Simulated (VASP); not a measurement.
# OsW (P-6m2) in VASP: further runs

Runs on OsW. Level: PBEsol. Tasks: single point.

Program: VASP 6.6.1. These are calculated values, not measurements. Logs are shortened: lines on timing, memory, paths and dates and some standing lists are left out, and cuts for length are marked.

## 1. The cell of the first run

It takes space group P-6m2 (No. 187, hexagonal). The conventional cell has a = 2.743 Å, b = 2.743 Å, c = 4.357 Å, α = 90.00°, β = 90.00°, γ = 120.00°. Os (site symmetry -6m2) has 6 W at 2.69 Å and 6 Os at 2.74 Å within 3.6 Å. W (site symmetry -6m2) has 6 Os at 2.69 Å and 6 W at 2.74 Å within 3.6 Å.

## 2. Single point, PBEsol (Ru replaced by Os, lengths x 0.996, strained)

The input, INCAR:

```
SYSTEM = OsW
PREC = Accurate
ENCUT = 520
EDIFF = 1E-6
ISMEAR = 0
SIGMA = 0.1
LREAL = .False.
LASPH = .True.
NELM = 100
ALGO = Normal
ISIF = 2
LWAVE = .False.
LCHARG = .False.
GGA = PS
NBANDS = 18
```

The input, KPOINTS:

```
Automatic mesh
0
Gamma
  9 9 4
  0 0 0
```

The input, POSCAR:

```
OsW
1.0
    2.7426345148      0.0000000000      0.0000000000
   -1.3713172574      2.3751911631      0.0000000000
    0.0000000000      0.0000000000      4.3565797774
Os W
1 1
Direct
    0.0000000000      0.0000000000      0.5000000000
    0.6666666700      0.3333333300      0.0000000000
```

Potentials or basis: VASP PAW PBE potentials, release 64 (Os, W_sv).

Command:

```
$ cat potpaw_PBE.64/Os/POTCAR potpaw_PBE.64/W_sv/POTCAR > POTCAR
$ mpirun -np 1 vasp_std > vasp.out
```

OUTCAR:

```text
SYSTEM = OsW
   PREC = Accurate
   ENCUT = 520
   EDIFF = 1E-6
   ISMEAR = 0
   LREAL = .False.
   LASPH = .True.
   NELM = 100
   ISIF = 2
   GGA = PS

 ion  position               nearest neighbor table
   1  0.000  0.000  0.500-   2 2.69   2 2.69   2 2.69   2 2.69   2 2.69   2 2.69
   2  0.667  0.333  0.000-   1 2.69   1 2.69   1 2.69   1 2.69   1 2.69   1 2.69

  LATTYP: Found a hexagonal cell.
 ALAT       =     2.7426345148
 C/A-ratio  =     1.5884653073

  Lattice vectors:

 A1 = (   2.7426345148,   0.0000000000,   0.0000000000)
 A2 = (  -1.3713172574,   2.3751911631,   0.0000000000)
 A3 = (   0.0000000000,   0.0000000000,   4.3565797774)

Analysis of symmetry for initial positions (statically):
=====================================================================
 Subroutine PRICEL returns:
 Original cell was already a primitive cell.

 Routine SETGRP: Setting up the symmetry group for a
 hexagonal supercell.

 Subroutine GETGRP returns: Found 12 space group operations
 (whereof 12 operations were pure point group operations)
 out of a pool of 24 trial point group operations.

The static configuration has the point symmetry D_3h.

Analysis of symmetry for dynamics (positions and initial velocities):
=====================================================================
 Subroutine PRICEL returns:
 Original cell was already a primitive cell.

 Routine SETGRP: Setting up the symmetry group for a
 hexagonal supercell.

 Subroutine GETGRP returns: Found 12 space group operations
 (whereof 12 operations were pure point group operations)
 out of a pool of 24 trial point group operations.

The dynamic configuration has the point symmetry D_3h.

 Subroutine INISYM returns: Found 12 space group operations
 (whereof 12 operations are pure point group operations),
 and found     1 'primitive' translations

----------------------------------------------------------------------------------------

                                     Primitive cell

  volume of cell :      28.3800

  direct lattice vectors                    reciprocal lattice vectors
     2.742634515  0.000000000  0.000000000     0.364612928  0.210509372  0.000000000
    -1.371317257  2.375191163  0.000000000     0.000000000  0.421018744  0.000000000
     0.000000000  0.000000000  4.356579777     0.000000000  0.000000000  0.229537860

  length of vectors
     2.742634515  2.742634515  4.356579777     0.421018744  0.421018744  0.229537860

  position of ions in fractional coordinates (direct lattice)
     0.000000000  0.000000000  0.500000000
     0.666666670  0.333333330  0.000000000

  ion indices of the primitive-cell ions
   primitive index   ion index
                 1           1
                 2           2

----------------------------------------------------------------------------------------

 KPOINTS: Automatic mesh

Automatic generation of k-mesh.
 Grid dimensions read from file:
 generate k-points for:    9    9    4

 Generating k-lattice:

  Cartesian coordinates                     Fractional coordinates (reciprocal lattice)
     0.040512548  0.023389930  0.000000000     0.111111111  0.000000000  0.000000000
     0.000000000  0.046779860  0.000000000     0.000000000  0.111111111  0.000000000
     0.000000000  0.000000000  0.057384465     0.000000000  0.000000000  0.250000000

  Length of vectors
     0.046779860  0.046779860  0.057384465

  Shift w.r.t. Gamma in fractional coordinates (k-lattice)
     0.000000000  0.000000000  0.000000000

 Subroutine IBZKPT returns following result:
 ===========================================

 Found     36 irreducible k-points:

 Following reciprocal coordinates:
            Coordinates               Weight
  0.000000  0.000000  0.000000      1.000000
  0.111111  0.000000  0.000000      6.000000
  0.222222  0.000000  0.000000      6.000000
  0.333333  0.000000  0.000000      6.000000
  0.444444  0.000000  0.000000      6.000000
  0.111111  0.111111  0.000000      6.000000
[... 16 lines left out ...]
  0.333333  0.222222  0.250000     24.000000
  0.333333  0.333333  0.250000      4.000000
 [... further k-points ...]
   k-points           NKPTS =     36   k-points in BZ     NKDIM =     36   number of bands    NBANDS=     18
   number of dos      NEDOS =    301   number of ions     NIONS =      2
   total plane-waves  NPLWV =  12800
   dimension x,y,z NGX =    20 NGY =   20 NGZ =   32
   dimension x,y,z NGXF=    40 NGYF=   40 NGZF=   64
   ions per type =               1   1
   NGX,Y,Z   is equivalent  to a cutoff of  12.12, 12.12, 12.21 a.u.
   NGXF,Y,Z  is equivalent  to a cutoff of  24.25, 24.25, 24.42 a.u.
 SYSTEM =  OsW
   PREC   = accura    normal or accurate (medium, high low for compatibility)
   ISTART =      0    job   : 0-new  1-cont  2-samecut
   ICHARG =      2    charge: 1-file 2-atom 10-const
   ISPIN  =      1    spin polarized calculation?
   LNONCOLLINEAR =      F non collinear calculations
   LSORBIT =      F    spin-orbit coupling
   LASPH  =      T    aspherical Exc in radial PAW
   ENCUT  =  520.0 eV  38.22 Ry    6.18 a.u.   5.10  5.10  8.10*2*pi/ulx,y,z
   NELM   =    100;   NELMIN=  2; NELMDL= -5     # of ELM steps
   EDIFF  = 0.1E-05   stopping-criterion for ELM
   LREAL  =      F    real-space projection
   EDIFFG = 0.1E-04   stopping-criterion for IOM
   NSW    =      0    number of steps for IOM
   IBRION =     -1    ionic relax: 0-MD 1-quasi-New 2-CG
   NFREE  =      0    steps in history (QN), initial steepest desc. (CG)
   ISIF   =      2    stress and relaxation
   ISYM   =      2    0-nonsym 1-usesym 2-fastsym
   POTIM  = 0.5000    time-step for ionic-motion
   TEBEG  =    0.0;   TEEND  =   0.0 temperature during run
   PSTRESS=    0.0 pullay stress
   NELECT =      22.0000    total number of electrons
   NUPDOWN=      -1.0000    fix difference up-down
   EMIN   =  10.00;   EMAX   =-10.00  energy-range for DOS
   EFERMI =   0.00;   METHOD = LEGACY
   ISMEAR =     0;   SIGMA  =   0.10  broadening in eV -4-tet -1-fermi 0-gaus
   EFERMI_NEDOS =   21; number of points for ismear=-14 and -15
   IALGO  =     38    algorithm
   IMIX   =      4    mixing-type and parameters
     AMIX     =   0.40;   BMIX     =  1.00
     AMIX_MAG =   1.60;   BMIX_MAG =  1.00
  volume/ion in A,a.u.               =      14.19        95.76
  Fermi-wavevector in a.u.,A,eV,Ry     =   1.503875  2.841911 30.771470  2.261639
  Thomas-Fermi vector in A             =   2.614928
   LORBIT       =      0    0 simple, 1 ext, 2 COOP (PROOUT), +10 PAW based schemes
   GGA     = PS    functional components
   LHFCALC =     F    Hartree Fock is set to
   AEXX    =    0.0000 exact exchange contribution
   IVDW    =     0    specifies the selected vdW correction
   LEPSILON=     F    determine dielectric tensor
   LRPA    =     F    only Hartree local field effects (RPA)
 non-spin polarized calculation
 Gauss-broadening in eV      SIGMA  =   0.10
  energy-cutoff  :      520.00
  volume of cell :       28.38
 maximum number of plane-waves:       780
   NGX = 11   NGY = 11   NGZ = 17

 number of electron      22.0000002 magnetization

 Free energy of the ion-electron system (eV)
  ---------------------------------------------------
  ext. energy  EPLUGINS =         0.00000000
  ---------------------------------------------------
  free energy    TOTEN  =       -25.76362898 eV

  energy without entropy =      -25.75216122  energy(sigma->0) =      -25.75789510

 E-fermi :  10.5479     XC(G=0): -14.2252

 val. band max:       10.5255506415   @ k =   0.1111   0.1111   0.0000
 cond. band min:      10.5725928183   @ k =   0.1111   0.1111   0.0000
 fundamental gap:      0.0470421768
 Fermi energy:        10.5478938204

 k-point     1 :       0.0000    0.0000    0.0000
  band No.  band energies     occupation
      1     -62.8892      2.00000
      2     -27.2877      2.00000
      3     -26.4883      2.00000
      4     -26.4883      2.00000
      5       0.4159      2.00000
      6       3.6677      2.00000
[... 10 lines left out ...]
     17      21.3415      0.00000
     18      24.2279      0.00000

 k-point     2 :       0.1111    0.0000    0.0000
  band No.  band energies     occupation
      1     -62.8753      2.00000
      2     -27.2684      2.00000
      3     -26.6505      2.00000
      4     -26.5246      2.00000
      5       0.9331      2.00000
      6       4.1286      2.00000
[... 10 lines left out ...]
     17      21.3570      0.00000
     18      25.3833      0.00000

 k-point     3 :       0.2222    0.0000    0.0000
  band No.  band energies     occupation
      1     -62.8400      2.00000
      2     -27.2193      2.00000
      3     -27.0474      2.00000
      4     -26.6154      2.00000
      5       2.2751      2.00000
      6       4.9696      2.00000
[... 10 lines left out ...]
     17      20.9915      0.00000
     18      26.7187      0.00000

 k-point     4 :       0.3333    0.0000    0.0000
  band No.  band energies     occupation
      1     -62.7995      2.00000
      2     -27.4769      2.00000
      3     -27.1628      2.00000
      4     -26.7168      2.00000
      5       3.6743      2.00000
      6       4.8415      2.00000
[... 10 lines left out ...]
     17      21.7689      0.00000
     18      23.2657      0.00000

 k-point     5 :       0.4444    0.0000    0.0000
  band No.  band energies     occupation
      1     -62.7730      2.00000
      2     -27.7461      2.00000
      3     -27.1255      2.00000
      4     -26.7820      2.00000
      5       4.0264      2.00000
      6       4.7069      2.00000
[... 10 lines left out ...]
     17      20.8469      0.00000
     18      23.3246      0.00000

 k-point     6 :       0.1111    0.1111    0.0000
  band No.  band energies     occupation
      1     -62.8507      2.00000
      2     -27.2342      2.00000
      3     -26.9149      2.00000
      4     -26.6032      2.00000
      5       1.8806      2.00000
      6       4.8842      2.00000
[... 307 lines left out ...]
 k-point    21 :       0.4444    0.1111    0.2500
  band No.  band energies     occupation
      1     -62.7661      2.00000
      2     -27.7286      2.00000
      3     -27.1104      2.00000
      4     -26.8935      2.00000
      5       3.9809      2.00000
      6       4.8727      2.00000
[... 10 lines left out ...]
     17      21.3648      0.00000
     18      22.5364      0.00000

 k-point    22 :       0.2222    0.2222    0.2500
  band No.  band energies     occupation
      1     -62.7816      2.00000
      2     -27.4907      2.00000
      3     -27.1365      2.00000
      4     -26.9426      2.00000
      5       4.8127      2.00000
      6       5.3200      2.00000
[... 10 lines left out ...]
     17      21.6635      0.00000
     18      23.6989      0.00000

 k-point    23 :       0.3333    0.2222    0.2500
  band No.  band energies     occupation
      1     -62.7615      2.00000
      2     -27.5851      2.00000
      3     -27.1136      2.00000
      4     -27.1023      2.00000
      5       4.8184      2.00000
      6       5.9329      2.00000
[... 10 lines left out ...]
     17      21.6296      0.00000
     18      22.1858      0.00000

 k-point    24 :       0.3333    0.3333    0.2500
  band No.  band energies     occupation
      1     -62.7545      2.00000
      2     -27.4019      2.00000
      3     -27.3945      2.00000
      4     -27.0911      2.00000
      5       5.4863      2.00000
      6       5.8719      2.00000
[... 10 lines left out ...]
     17      21.0435      0.00000
     18      23.8650      0.00000

 [... further k-points ...]
[... 5 lines left out ...]
  --------------------------------------------------------------------------------------
  -------------------------------------------------------------------------------------
  Total        2.7089198      2.7089198      4.2090320     -0.0000000     -0.0000000      0.0000000
  in kB      152.9306558    152.9306558    237.6187072     -0.0000000     -0.0000000      0.0000000
  external PRESSURE =     181.1600062 kB  Pullay stress =       0.0000000 kB

 VOLUME and BASIS-vectors are now :
 -----------------------------------------------------------------------------
  energy-cutoff  :      520.00
  volume of cell :       28.38
      direct lattice vectors                 reciprocal lattice vectors
     2.742634515  0.000000000  0.000000000     0.364612928  0.210509372  0.000000000
    -1.371317257  2.375191163  0.000000000     0.000000000  0.421018744  0.000000000
     0.000000000  0.000000000  4.356579777     0.000000000  0.000000000  0.229537860

 POSITION                                       TOTAL-FORCE (eV/Angst)
 -----------------------------------------------------------------------------------
      0.00000      0.00000      2.17829        -0.000000      0.000000      0.000000
      1.37132      0.79173      0.00000         0.000000      0.000000      0.000000
 -----------------------------------------------------------------------------------
    total drift:                               -0.000013      0.000008      0.000000

  FREE ENERGIE OF THE ION-ELECTRON SYSTEM (eV)
  ---------------------------------------------------
  free  energy   TOTEN  =       -25.7636289835 eV

  energy  without entropy=      -25.7521612173  energy(sigma->0) =      -25.75789510
```

Run time: 6.1 s. Hardware: 1 thread of AMD EPYC 9R45 (Zen 5), shared host; peak memory 0.12 GiB.

Results:

* Free energy: -25.7636 eV
* Pressure: 18.1 GPa
* Band gap on the k mesh: zero (band 11 reaches 11.80 eV, above the bottom of band 12 at 9.09 eV)

Levels at points of the mesh, in eV from the Fermi level:
| k point | band 7 | band 8 | band 9 | band 10 | band 11 | band 12 | band 13 | band 14 | band 15 | band 16 |
| --- | --- | --- | --- | --- | --- | --- | --- | --- | --- | --- |
| (0.00, 0.00, 0.00) | -2.30 | -2.30 | -1.41 | -0.29 | -0.29 | -0.12 | -0.12 | 0.96 | 4.06 | 4.06 |
| (0.00, 0.00, 0.50) | -2.87 | -2.57 | -2.57 | -1.78 | -1.46 | -1.46 | 2.12 | 2.12 | 3.83 | 3.83 |

Caveat: the k points lie up to 0.36 Å⁻¹ apart; the cell differs from its parent crystal (Ru replaced by Os, lengths x 0.996, strained); the PAW data sets were made with another functional, which shifts forces and pressure a little; spin-orbit coupling is left out, which moves the levels of the heavy elements.

(Continued in part 2 of 2.)
